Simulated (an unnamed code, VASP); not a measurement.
# AlRu in two plane-wave programs, part 2 of 2

One calculation is typed for both programs; each brings its own data sets. How far apart do they land? The cell is taken from a series of runs on this material, whose earlier steps may have relaxed, scaled, displaced or heated it; both programs get it as it stands.

VASP 6.6.1 and the unnamed code.

So far: Set-up; VASP: zone-centre phonons, PBEsol.

**3. The unnamed code: zone-centre phonons, PBEsol**

Level of this step: the unnamed code beside VASP: Kohn-Sham DFT, plane waves, PBEsol (unnamed code).

The unnamed code runs on its PAW soft_1 files.

The same cell, functional, mesh and smearing now go to the unnamed code, which takes its cutoff from its data sets.

Contents of input.yaml:

```yaml
crystal:
  lattice:
    - [3.0288604947, 0.0661862114, 0.0]
    - [0.0661862114, 3.0288604947, 0.0]
    - [0.0, 0.0, 2.9315693392]
  atoms:
    - { symbol: Al, position: [0.0, 0.0, 0.0] }
    - { symbol: Ru, position: [0.5, 0.5, 0.5] }
kpoints:
  mp_grid: { grid: [16, 16, 16] }
hamiltonian:
  xc: pbesol
  pseudopotentials: { kind: paw, paw: { folder: soft_1 }, xc_functional: pbe }
scf:
  occupations: { method: methfessel_paxton, width: 0.2 }
output:
  eigenvalues: true
phonons:
  method: dfpt
```

Launch:

```sh
$ dft run input.yaml --threads 4 --pin off --max-ram 10240MiB --backend cpu --events-out ev --progress --plain --runs-dir out
```

Numbers of over 12 decimals in the logs are rounded to 6 here.

The log of the run:

```text
zone centre: on kpoints.mp_grid the ground state, and the responses unless they are solved on pairs of k-points, stand on 1170 of the mesh's 4096 k-points, reduced under 4 symmetry operations, with k and −k counted as one. Each operation leaves every solved displacement unchanged or reverses it
Engine: dft, x86_64-unknown-linux-gnu
Pseudopotentials: kind: paw
Pseudopotential: Al, paw, valence charge 3, recommended cutoff 420 eV (normal), soft_1/Al.paw
Pseudopotential: Ru, paw, valence charge 16, recommended cutoff 420 eV (normal), soft_1/Ru.paw
Functional definition: PBEsol
  exchange = pbesol_x
  correlation = pbesol_c
Crystal: 2 atoms, lattice volume = 26.881 Å³
Basis set: ecut = 420 eV, 505 PW (Γ), exchange–correlation on 48×48×40 points (8 copies of the dense FFT grid, shifted against one another)
Bands: 14, of which v1, the nominal top of the filled ones, is band 10 counted from 1 (9 counted from 0)
Symmetry: 8 space group operations
k-points: 1170 of 4096 (irreducible under 4 space group operations)
Non-local potential: Al, projectors of the file, l = 0: 2, l = 1: 2, l = 2: 1
Non-local potential: Ru, projectors of the file, l = 0: 3, l = 1: 2, l = 2: 2, l = 3: 1
PAW form: soft (Blöchl's): semilocal exchange-correlation on the pseudo side does not see the compensation charge
PAW frozen core: Al, regenerated for the run's functional, and the local potential with it (the file was generated under x = pbe(κ = 0.804, μ = 0.219515), c = pbe(β = 0.066725))
PAW frozen core: Ru, regenerated for the run's functional, and the local potential with it (the file was generated under x = pbe(κ = 0.804, μ = 0.219515), c = pbe(β = 0.066725))
PAW one-centre angular grid: Al, 110 points (default); XC on 64 Gauss nodes
PAW one-centre angular grid: Ru, 590 points (default); XC on 64 Gauss nodes
Initial density: superposition of atomic densities (chi_scale 0.1, normalization cell, long waves kept (reshape's long-wave potential 0.00 eV rms))
Initial wavefunctions: pseudopotential atomic-orbital guess
Functional: x = pbesol(κ = 0.804, μ = 0.123457), c = pbesol(β = 0.046)
SCF iter   1: F=—  HF=-6343.338135 eV  |F-HF|=—  |Δ(HF+E_count)|=         —  Δρ=1.16e-1  dr2=4.30e0  ethr=3.10e-3  ⟨swp⟩=4.8  Hψ=77505  notcnv=0
preconditioner: auto → none  [metal: Δε(μ)=0.011 eV  Ē_g=8.733 eV  σ=0.200 eV  W_gap=0.05  n_scr=6 (ndim 8)  ℏωp=23.8 eV  f_vac=0.000  D(μ)=1.46/eV (n_scr^D=18)  sad-step TF]
SCF iter   2: F=—  HF=-6342.679101 eV  |F-HF|=—  |Δ(HF+E_count)|=   6.59e-1  S|Δr|=    0.00e0  Δρ=6.88e-2  dr2=1.59e0  ethr=3.10e-3  ⟨swp⟩=3.0  Hψ=38394  notcnv=0  defer=76
SCF iter   3: F=—  HF=-6342.312808 eV  |F-HF|=—  |Δ(HF+E_count)|=   3.66e-1  S|Δr|=    0.00e0  Δρ=3.87e-3  dr2=3.98e-3  ethr=3.10e-3  ⟨swp⟩=2.2  Hψ=27737  notcnv=0  defer=76
SCF iter   4: F=—  HF=-6342.312191 eV  |F-HF|=—  |Δ(HF+E_count)|=   6.17e-4  S|Δr|=    0.00e0  Δρ=5.71e-4  dr2=2.41e-5  ethr=2.10e-5  ⟨swp⟩=1.6  Hψ=27626  notcnv=0  defer=76
SCF iter   5: F=—  HF=-6342.312200 eV  |F-HF|=—  |Δ(HF+E_count)|=   9.23e-6  S|Δr|=    0.00e0  Δρ=2.22e-4  dr2=7.71e-6  ethr=1.27e-7  ⟨swp⟩=2.0  Hψ=27445  notcnv=0  defer=76
SCF iter   6: F=—  HF=-6342.312197 eV  |F-HF|=—  |Δ(HF+E_count)|=   2.74e-6  S|Δr|=    0.00e0  Δρ=2.88e-5  dr2=9.55e-8  ethr=4.06e-8  ⟨swp⟩=2.5  Hψ=27739  notcnv=0  defer=76
SCF iter   7: F=—  HF=-6342.312196 eV  |F-HF|=—  |Δ(HF+E_count)|=   9.86e-7  S|Δr|=    0.00e0  Δρ=6.74e-6  dr2=1.06e-8  ethr=5.03e-10  ⟨swp⟩=2.0  Hψ=26316  notcnv=0  defer=76
SCF iter   8: F=—  HF=-6342.312196 eV  |F-HF|=—  |Δ(HF+E_count)|=   3.05e-9  S|Δr|=    0.00e0  Δρ=1.50e-6  dr2=4.17e-10  ethr=5.57e-11  ⟨swp⟩=2.7  Hψ=25898  notcnv=0  defer=76
SCF iter   9: F=-6342.312196 eV  HF=-6342.312196 eV  |F-HF|=1.82e-12  |Δ(HF+E_count)|=  1.56e-10  S|Δr|=    0.00e0  Δρ=1.84e-7  dr2=4.32e-12  ethr=1.00e-12  ⟨swp⟩=4.3  Hψ=75982  notcnv=0
SCF 1 converged in 9 iterations: F = -6342.312196 eV  dr2 = 4.32e-12
  greatest PAW one-centre occupation: 1.000 electrons in one spin orbital (limit 2), on the Ru atom at site 1 (counted from 0), in its partial waves of l = 0
DFPT response loops at Γ: preconditioner auto → Kerker (q_TF=auto, 2.575 Å⁻¹) (partly filled bands, converged f_vac=0.000); β = 1.00, the filter's whole step (`scf.mixing.beta` (0.50) is not read by the response loops under this deck's `scf.mixing.preconditioner`; to damp them name `kerker` or `kerker_dos`, under which they read `scf.mixing.beta`, and type it under 1.00, their step now; both keys bind the ground state too); Broyden in place of MSR1
SCF converged after 9 iterations
Stability not checked: this state was not tested for a lower state beside it, because cold or Methfessel-Paxton smearing, or corrected tetrahedra, fill the levels in a way that the test cannot read (fill_not_monotonic; see scf.lower_state_search)
Free energy (F): -6342.312196 eV
Harris-Foulkes:  -6342.312196 eV  (|F-HF|=1.82e-12)
Internal energy: -6342.310883 eV  (E = F + TS)
E sigma→0 (E₀):  -6342.311868 eV
Entropy (-TS):   -0.001314 eV (-0.657 meV/atom)
Fermi energy:    15.819597 eV
--- Per-component energies (eV) ---
  E_band       = -125.169152
  E_kinetic    = 487.712756
  E_local      = -1817.336771  (includes V_loc(G=0)·N_el)
  E_nonlocal   = 427.422556
  E_hartree    = 657.913421
  E_xc         = -208.067520
  E_vxc        = -245.895192  (∫ρ·V_xc dr)
  E_paw        = -3898.546533  (= ΣΔE_a)
  E_vpaw       = -292.899961  (= ΣTr[D̂ρ^β])
  E_aug_tail   = 0.000640  (compensation charges beyond the density's cutoff)
  E_ewald      = -1991.681868
  E_core_change = 0.272436  (= ΣΔE_core)
  E_smearing   = -0.001314  (= −TS)
  E_closure    = -0.000000  (closes the sum)
  Σ components = -6342.312196   (vs F -6342.312196, Δ=0.00e0)
--- Band table (eV; the first three rows and the last of 1170) ---
  k-point 0: bands = [... 6 lower, 12.2384, 15.8335, 15.9675, 16.1596, 21.4969, 21.5705, 22.5252, 26.6509]
  k-point 1: bands = [... 6 lower, 12.2675, 15.8446, 15.8520, 16.0533, 21.6694, 21.7234, 22.0822, 26.6426]
  k-point 2: bands = [... 6 lower, 12.3596, 15.5525, 15.7751, 15.8763, 21.1232, 22.1408, 22.1434, 26.1887]
  k-point 1169: bands = [... 6 lower, 11.2410, 17.2900, 17.5242, 18.3136, 19.4942, 20.1078, 20.1828, 23.9920]
--- Phonons (Γ-DFPT): 4 representative perturbations + reference, on 1170 of 4096 k-points (Σ response iterations 12) ---
  k mesh reduced under 4 symmetry operations, with k and −k counted as one. Each operation leaves every solved displacement unchanged or reverses it
  ASR residual: 7.898e-5 → 0.000e0 eV/Å²; symmetrization residual: 1.636e-6 eV/Å²
  ASR residual per site (eV/Å²): 1.42e-5 7.90e-5
  Γ frequencies (cm⁻¹): 0.00 0.00 0.00 279.27 305.95 340.72
  non-analytic LO–TO correction: not included (Born effective charges unavailable; polar crystals: no LO–TO splitting at Γ)
```

The job ended after 30 s (4 threads of Intel Xeon Platinum 8488C (Sapphire Rapids), shared host; peak memory 1.4 GiB).

**4. Side by side**

Known differences besides the potentials themselves: the data sets hold 19 valence electrons in the unnamed code (on its PAW soft_1 files) and 17 in VASP; the cutoff is 420 eV in the unnamed code and 500 eV in VASP; the unnamed code makes its cores anew for this functional, VASP keeps those of its PBE data sets. Total energies have different zeros and are not compared.

The two programs side by side:

```tsv
quantity	unnamed code	VASP	difference
optical mode 1 (cm⁻¹)	279.3	280.7	-0.51 %
optical mode 2 (cm⁻¹)	305.9	307.5	-0.49 %
optical mode 3 (cm⁻¹)	340.7	342.6	-0.55 %
```

Modes are paired by rising frequency, not by their patterns, so a pair may set unlike modes beside each other; they are those without the splitting of longitudinal modes.

**5. Outcome**

```json
{
 "r.m.s. difference of the optical zone-centre modes, each program's sorted by frequency (zone-centre phonons, PBEsol)": "1.6 cm⁻¹",
 "difference in optical mode 3 (zone-centre phonons, PBEsol)": "-0.5 %"
}
```

**Reading.** The r.m.s. difference of the optical zone-centre modes, each program's sorted by frequency is 1.6 cm⁻¹ (zone-centre phonons, PBEsol). The data sets hold unlike numbers of valence electrons (19 in the unnamed code and 17 in VASP), so part of the differences may come from the potentials. Among the rows given in per cent, the largest difference of the zone-centre phonons, PBEsol pair is in optical mode 3, -0.5 %. How closely two codes agree says nothing of how well the functional describes the real material.

[Lines on the potential files, build, host, timing and source positions are cut from VASP's logs without a mark.]

[Logs are printed without paths, hosts, clocks, repeated set-up lines and the standing remarks that a program may print on its own settings, such as how far it seeks lower states.]

[Hosts, paths, dates, database ids (printed as entryN), source tags and the programs' standing remarks are cut or masked in the printed files.]

[VASP runs that did not converge can be left out without a line of their own.]
